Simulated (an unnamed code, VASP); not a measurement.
**NbRu: VASP beside the unnamed code**

```
Nb Ru
1.0
     3.15184    0.00000    0.00000
     0.00000    3.15184    0.00000
     0.00000    0.00000    3.15184
Nb Ru
1 1
Direct
  0.00000 0.00000 0.00000
  0.50000 0.50000 0.50000
```

Change from the starting cell: volume scaled by 0.97.

Alike in both runs: task single point; functional PBE; k mesh 11 × 11 × 11; occupations fermi-dirac, width 0.03 eV; no spin polarisation.

|  | VASP | unnamed code |
| --- | --- | --- |
| version | VASP 6.6.1 | unnamed code |
| potentials or method | VASP PAW PBE potentials, release 64 (Nb_sv, Ru_pv), cutoff 520 eV | all-electron LAPW, scalar-relativistic |

The unnamed code gave:

```
pressure (GPa) : 4.9
```

Which values does VASP return?

Pressure (GPa): 4.7.

The unnamed code ran all-electron here, so the differences hold the error of VASP's frozen core and of both bases.
